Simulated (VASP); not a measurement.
# BePd (Pm-3m) in VASP: a series of runs

BePd is run at these levels: r2SCAN; tasks: single point.

Program: VASP 6.6.1. These are calculated values, not measurements. Logs are shortened: lines on timing, memory, paths and dates and some standing lists are left out, and cuts for length are marked.

### 1 The cell of the first run

It takes space group Pm-3m (No. 221, cubic). The conventional cell has a = 2.814 Å, b = 2.814 Å, c = 2.814 Å, α = 90.00°, β = 90.00°, γ = 90.00°. Within 3.2 Å of Be (site symmetry m-3m) lie 8 Pd at 2.44 Å and 6 Be at 2.81 Å. Within 3.2 Å of Pd (site symmetry m-3m) lie 8 Be at 2.44 Å and 6 Pd at 2.81 Å.

### 2 Single point, r2SCAN

POSCAR

```
BePd
1.0
    2.8138924731      0.0000000000      0.0000000000
    0.0000000000      2.8138924731      0.0000000000
    0.0000000000      0.0000000000      2.8138924731
Be Pd
1 1
Direct
    0.0000000000      0.0000000000      0.0000000000
    0.5000000000      0.5000000000      0.5000000000
```

INCAR.step1

```
SYSTEM = BePd
ALGO = Normal
EDIFF = 1E-4
ENCUT = 520
GGA = PE
ISMEAR = -1
LASPH = .True.
LCHARG = .False.
LREAL = .False.
LWAVE = .True.
NBANDS = 13
NELM = 100
PREC = Accurate
SIGMA = 0.1
```

INCAR.step2

```
SYSTEM = BePd
ALGO = Normal
EDIFF = 1E-6
ENCUT = 520
ISIF = 2
ISMEAR = -1
ISTART = 1
LASPH = .True.
LCHARG = .False.
LMIXTAU = .True.
LREAL = .False.
LWAVE = .False.
METAGGA = R2SCAN
NBANDS = 13
NELM = 100
PREC = Accurate
SIGMA = 0.1
```

KPOINTS

```
k-points
0
Gamma
  11 11 11
  0 0 0
```

Potentials or basis: VASP PAW PBE potentials, release 64 (Be, Pd).

Run with:

```sh
$ cat potpaw_PBE.64/Be/POTCAR potpaw_PBE.64/Pd/POTCAR > POTCAR
$ cp INCAR.step1 INCAR
$ mpirun -np 1 vasp_std > vasp.out
$ cp INCAR.step2 INCAR
$ mpirun -np 1 vasp_std > vasp.out
```

OUTCAR:

```text
SYSTEM = BePd
   EDIFF = 1E-6
   ENCUT = 520
   ISIF = 2
   ISMEAR = -1
   ISTART = 1
   LASPH = .True.
   LREAL = .False.
   METAGGA = R2SCAN
   NELM = 100
   PREC = Accurate

 ion  position               nearest neighbor table
   1  0.000  0.000  0.000-   2 2.44   2 2.44   2 2.44   2 2.44   2 2.44   2 2.44   2 2.44   2 2.44

   2  0.500  0.500  0.500-   1 2.44   1 2.44   1 2.44   1 2.44   1 2.44   1 2.44   1 2.44   1 2.44

  LATTYP: Found a simple cubic cell.
 ALAT       =     2.8138924731

  Lattice vectors:

 A1 = (   2.8138924731,   0.0000000000,   0.0000000000)
 A2 = (   0.0000000000,   2.8138924731,   0.0000000000)
 A3 = (   0.0000000000,   0.0000000000,   2.8138924731)

Analysis of symmetry for initial positions (statically):
=====================================================================
 Subroutine PRICEL returns:
 Original cell was already a primitive cell.

 Routine SETGRP: Setting up the symmetry group for a
 simple cubic supercell.

 Subroutine GETGRP returns: Found 48 space group operations
 (whereof 48 operations were pure point group operations)
 out of a pool of 48 trial point group operations.

The static configuration has the point symmetry O_h .

Analysis of symmetry for dynamics (positions and initial velocities):
=====================================================================
 Subroutine PRICEL returns:
 Original cell was already a primitive cell.

 Routine SETGRP: Setting up the symmetry group for a
 simple cubic supercell.

 Subroutine GETGRP returns: Found 48 space group operations
 (whereof 48 operations were pure point group operations)
 out of a pool of 48 trial point group operations.

The dynamic configuration has the point symmetry O_h .

 Subroutine INISYM returns: Found 48 space group operations
 (whereof 48 operations are pure point group operations),
 and found     1 'primitive' translations

----------------------------------------------------------------------------------------

                                     Primitive cell

  volume of cell :      22.2804

  direct lattice vectors                    reciprocal lattice vectors
     2.813892473  0.000000000  0.000000000     0.355379607  0.000000000  0.000000000
     0.000000000  2.813892473  0.000000000     0.000000000  0.355379607  0.000000000
     0.000000000  0.000000000  2.813892473     0.000000000  0.000000000  0.355379607

  length of vectors
     2.813892473  2.813892473  2.813892473     0.355379607  0.355379607  0.355379607

  position of ions in fractional coordinates (direct lattice)
     0.000000000  0.000000000  0.000000000
     0.500000000  0.500000000  0.500000000

  ion indices of the primitive-cell ions
   primitive index   ion index
                 1           1
                 2           2

----------------------------------------------------------------------------------------

 KPOINTS: k-points

Automatic generation of k-mesh.
 Grid dimensions read from file:
 generate k-points for:   11   11   11

 Generating k-lattice:

  Cartesian coordinates                     Fractional coordinates (reciprocal lattice)
     0.032307237  0.000000000  0.000000000     0.090909091  0.000000000  0.000000000
     0.000000000  0.032307237  0.000000000     0.000000000  0.090909091  0.000000000
     0.000000000  0.000000000  0.032307237     0.000000000  0.000000000  0.090909091

  Length of vectors
     0.032307237  0.032307237  0.032307237

  Shift w.r.t. Gamma in fractional coordinates (k-lattice)
     0.000000000  0.000000000  0.000000000

 Subroutine IBZKPT returns following result:
 ===========================================

 Found     56 irreducible k-points:

 Following reciprocal coordinates:
            Coordinates               Weight
  0.000000  0.000000  0.000000      1.000000
  0.090909  0.000000  0.000000      6.000000
  0.181818  0.000000  0.000000      6.000000
  0.272727  0.000000  0.000000      6.000000
  0.363636  0.000000  0.000000      6.000000
  0.454545  0.000000  0.000000      6.000000
[... 16 lines left out ...]
  0.181818  0.090909  0.090909     24.000000
  0.272727  0.090909  0.090909     24.000000
 [... further k-points ...]
   k-points           NKPTS =     56   k-points in BZ     NKDIM =     56   number of bands    NBANDS=     13
   number of dos      NEDOS =    301   number of ions     NIONS =      2
   total plane-waves  NPLWV =  13824
   dimension x,y,z NGX =    24 NGY =   24 NGZ =   24
   dimension x,y,z NGXF=    48 NGYF=   48 NGZF=   48
   ions per type =               1   1
   NGX,Y,Z   is equivalent  to a cutoff of  14.18, 14.18, 14.18 a.u.
   NGXF,Y,Z  is equivalent  to a cutoff of  28.36, 28.36, 28.36 a.u.
 SYSTEM =  BePd
   PREC   = accura    normal or accurate (medium, high low for compatibility)
   ISTART =      1    job   : 0-new  1-cont  2-samecut
   ICHARG =      0    charge: 1-file 2-atom 10-const
   ISPIN  =      1    spin polarized calculation?
   LNONCOLLINEAR =      F non collinear calculations
   LSORBIT =      F    spin-orbit coupling
   LASPH  =      T    aspherical Exc in radial PAW
   ENCUT  =  520.0 eV  38.22 Ry    6.18 a.u.   5.23  5.23  5.23*2*pi/ulx,y,z
   NELM   =    100;   NELMIN=  2; NELMDL=  0     # of ELM steps
   EDIFF  = 0.1E-05   stopping-criterion for ELM
   LREAL  =      F    real-space projection
   EDIFFG = 0.1E-04   stopping-criterion for IOM
   NSW    =      0    number of steps for IOM
   IBRION =     -1    ionic relax: 0-MD 1-quasi-New 2-CG
   NFREE  =      0    steps in history (QN), initial steepest desc. (CG)
   ISIF   =      2    stress and relaxation
   ISYM   =      2    0-nonsym 1-usesym 2-fastsym
   POTIM  = 0.5000    time-step for ionic-motion
   TEBEG  =    0.0;   TEEND  =   0.0 temperature during run
   PSTRESS=    0.0 pullay stress
   NELECT =      12.0000    total number of electrons
   NUPDOWN=      -1.0000    fix difference up-down
   EMIN   =  10.00;   EMAX   =-10.00  energy-range for DOS
   EFERMI =   0.00;   METHOD = LEGACY
   ISMEAR =    -1;   SIGMA  =   0.10  broadening in eV -4-tet -1-fermi 0-gaus
   EFERMI_NEDOS =   21; number of points for ismear=-14 and -15
   IALGO  =     38    algorithm
   IMIX   =      4    mixing-type and parameters
     AMIX     =   0.40;   BMIX     =  1.00
     AMIX_MAG =   1.60;   BMIX_MAG =  1.00
  volume/ion in A,a.u.               =      11.14        75.18
  Fermi-wavevector in a.u.,A,eV,Ry     =   1.331970  2.517058 24.138693  1.774144
  Thomas-Fermi vector in A             =   2.460940
   LORBIT       =      0    0 simple, 1 ext, 2 COOP (PROOUT), +10 PAW based schemes
   METAGGA = R2SCAN    functional components
   LHFCALC =     F    Hartree Fock is set to
   AEXX    =    0.0000 exact exchange contribution
   IVDW    =     0    specifies the selected vdW correction
   LEPSILON=     F    determine dielectric tensor
   LRPA    =     F    only Hartree local field effects (RPA)
 non-spin polarized calculation
  energy-cutoff  :      520.00
  volume of cell :       22.28
 maximum number of plane-waves:       619
 NGX is ok and might be reduce to    24
   NGX = 11   NGY = 11   NGZ = 11

 number of electron      12.0000003 magnetization

 Free energy of the ion-electron system (eV)
  ---------------------------------------------------
  ext. energy  EPLUGINS =         0.00000000
  ---------------------------------------------------
  free energy    TOTEN  =       -28.46938038 eV

  energy without entropy =      -28.44286249  energy(sigma->0) =      -28.45612144

 E-fermi :   9.8235     XC(G=0): -13.4504

 val. band max:        9.8081069010   @ k =   0.4545   0.3636   0.0909
 cond. band min:       9.8388275989   @ k =   0.3636   0.3636   0.3636
 fundamental gap:      0.0307206979
 Fermi energy:         9.8234691377

 k-point     1 :       0.0000    0.0000    0.0000
  band No.  band energies     occupation
      1      -0.4279      2.00000
      2       3.9861      2.00000
      3       3.9861      2.00000
      4       7.3384      2.00000
      5       7.3384      2.00000
      6       7.3384      2.00000
      7      15.7013      0.00000
      8      15.7013      0.00000
      9      15.7013      0.00000
     10      24.5756      0.00000
     11      24.5756      0.00000
     12      27.7966      0.00000
     13      30.7797      0.00000

 k-point     2 :       0.0909    0.0000    0.0000
  band No.  band energies     occupation
      1      -0.2596      2.00000
      2       4.0250      2.00000
      3       4.0698      2.00000
      4       7.1790      2.00000
      5       7.1790      2.00000
      6       7.3500      2.00000
      7      15.0232      0.00000
      8      16.0162      0.00000
      9      16.0162      0.00000
     10      24.3142      0.00000
     11      25.2134      0.00000
     12      27.9398      0.00000
     13      30.7823      0.00000

 k-point     3 :       0.1818    0.0000    0.0000
  band No.  band energies     occupation
      1       0.2210      2.00000
      2       4.1317      2.00000
      3       4.2952      2.00000
      4       6.7888      2.00000
      5       6.7888      2.00000
      6       7.3814      2.00000
      7      13.5328      0.00000
      8      16.8735      0.00000
      9      16.8735      0.00000
     10      23.6440      0.00000
     11      26.0904      0.00000
     12      28.6915      0.00000
     13      30.8045      0.00000
[... 305 lines left out ...]
 k-point    23 :       0.1818    0.0909    0.0909
  band No.  band energies     occupation
      1       0.5484      2.00000
      2       4.2807      2.00000
      3       4.4045      2.00000
      4       6.6240      2.00000
      5       6.6602      2.00000
      6       7.1071      2.00000
      7      13.9041      0.00000
      8      16.1525      0.00000
      9      16.7556      0.00000
     10      24.8127      0.00000
     11      26.3992      0.00000
     12      28.0170      0.00000
     13      30.5089      0.00000

 k-point    24 :       0.2727    0.0909    0.0909
  band No.  band energies     occupation
      1       1.2546      2.00000
      2       4.4310      2.00000
      3       4.6361      2.00000
      4       6.1760      2.00000
      5       6.3163      2.00000
      6       7.1663      2.00000
      7      12.2592      0.00000
      8      17.2429      0.00000
      9      17.7679      0.00000
     10      24.1993      0.00000
     11      25.8362      0.00000
     12      28.1354      0.00000
     13      28.4749      0.00000

 [... further k-points ...]

------------------------ aborting loop because EDIFF is reached ----------------------------------------

  FORCE on cell =-STRESS in cart. coord.  units (eV):
  Direction    XX          YY          ZZ          XY          YZ          ZX
  --------------------------------------------------------------------------------------
  -------------------------------------------------------------------------------------
  Total        0.0335937      0.0335937      0.0335937      0.0000000      0.0000000     -0.0000000
  in kB        2.4157188      2.4157188      2.4157188      0.0000000      0.0000000     -0.0000000
  external PRESSURE =       2.4157188 kB  Pullay stress =       0.0000000 kB

 VOLUME and BASIS-vectors are now :
 -----------------------------------------------------------------------------
  energy-cutoff  :      520.00
  volume of cell :       22.28
      direct lattice vectors                 reciprocal lattice vectors
     2.813892473  0.000000000  0.000000000     0.355379607  0.000000000  0.000000000
     0.000000000  2.813892473  0.000000000     0.000000000  0.355379607  0.000000000
     0.000000000  0.000000000  2.813892473     0.000000000  0.000000000  0.355379607

 POSITION                                       TOTAL-FORCE (eV/Angst)
 -----------------------------------------------------------------------------------
      0.00000      0.00000      0.00000         0.000000      0.000000      0.000000
      1.40695      1.40695      1.40695         0.000000      0.000000      0.000000
 -----------------------------------------------------------------------------------
    total drift:                                0.000000     -0.000000     -0.000000

  FREE ENERGIE OF THE ION-ELECTRON SYSTEM (eV)
  ---------------------------------------------------
  free  energy   TOTEN  =       -28.4693803791 eV

  energy  without entropy=      -28.4428624938  energy(sigma->0) =      -28.45612144
```

Run time: 18 s. Hardware: 1 thread of Intel Xeon 6975P-C (Granite Rapids), shared host; peak memory 0.15 GiB.

What came out:

| Quantity | Value |
| --- | --- |
| Free energy | -28.4694 eV |
| Pressure | 0.2 GPa |
| Band gap on the k mesh | zero (bands 6 and 7 overlap by 5.13 eV) |

Caveat: the PAW data sets were made with another functional, which shifts forces and pressure a little.

### 3 Single point, r2SCAN

This run uses another cell than the first one, of 10.47 Å³/atom.

POSCAR

```
BePd
1.0
    2.7564499800      0.0000000000      0.0000000000
    0.0000000000      2.7564499800      0.0000000000
    0.0000000000      0.0000000000      2.7564499800
Be Pd
1 1
Direct
    0.0000000000      0.0000000000      0.0000000000
    0.5000000000      0.5000000000      0.5000000000
```

INCAR.step1

```
SYSTEM = BePd
  ALGO = Normal
  EDIFF = 1E-4
  ENCUT = 520
  GGA = PE
  ISMEAR = -1
  LASPH = .TRUE.
  LCHARG = .FALSE.
  LREAL = .FALSE.
  LWAVE = .TRUE.
  NBANDS = 13
  NELM = 60
  PREC = Accurate
  SIGMA = 0.1
```

INCAR.step2

```
SYSTEM = BePd
  ALGO = Normal
  EDIFF = 1E-7
  ENCUT = 520
  ISIF = 2
  ISMEAR = -1
  ISTART = 1
  LASPH = .TRUE.
  LCHARG = .TRUE.
  LELF = .TRUE.
  LMIXTAU = .TRUE.
  LREAL = .FALSE.
  LVHAR = .TRUE.
  LWAVE = .FALSE.
  METAGGA = R2SCAN
  NBANDS = 13
  NELM = 60
  PREC = Accurate
  SIGMA = 0.1
```

KPOINTS

```
k-points
0
G
  12 12 12
  0 0 0
```

Potentials or basis: VASP PAW PBE potentials, release 64 (Be, Pd).

Run with:

```sh
$ cat potpaw_PBE.64/Be/POTCAR potpaw_PBE.64/Pd/POTCAR > POTCAR
$ cp INCAR.step1 INCAR
$ mpirun -np 1 vasp_std > vasp.out
$ cp INCAR.step2 INCAR
$ mpirun -np 1 vasp_std > vasp.out
```

Run time: 26 s. Hardware: 1 thread of Intel Xeon 6975P-C (Granite Rapids), shared host; peak memory 0.16 GiB.

The run converged. Its results:

| Property | Result |
| --- | --- |
| Free energy | -28.4140 eV |
| Pressure | 13.7 GPa |
| Band gap on the k mesh | zero (bands 6 and 7 overlap by 6.80 eV) |

Levels at points of the mesh, in eV from the Fermi level:
| k point | band 2 | band 3 | band 4 | band 5 | band 6 | band 7 | band 8 | band 9 | band 10 | band 11 |
| --- | --- | --- | --- | --- | --- | --- | --- | --- | --- | --- |
| (0.00, 0.00, 0.00) | -6.34 | -6.34 | -2.63 | -2.63 | -2.63 | 5.96 | 5.96 | 5.96 | 15.23 | 15.23 |
| (0.50, 0.00, 0.00) | -5.76 | -5.29 | -4.40 | -4.40 | -2.47 | 0.04 | 11.49 | 11.49 | 11.85 | 15.89 |
| (0.50, 0.50, 0.00) | -5.48 | -3.80 | -3.80 | -2.19 | -2.19 | -1.41 | 6.21 | 6.80 | 9.83 | 17.21 |
| (0.50, 0.50, 0.50) | -7.30 | -7.30 | -1.33 | -1.33 | 5.38 | 6.08 | 6.08 | 6.08 | 7.43 | 7.43 |

Caveat: the cell stands under pressure; the PAW data sets were made with another functional, which shifts forces and pressure a little.
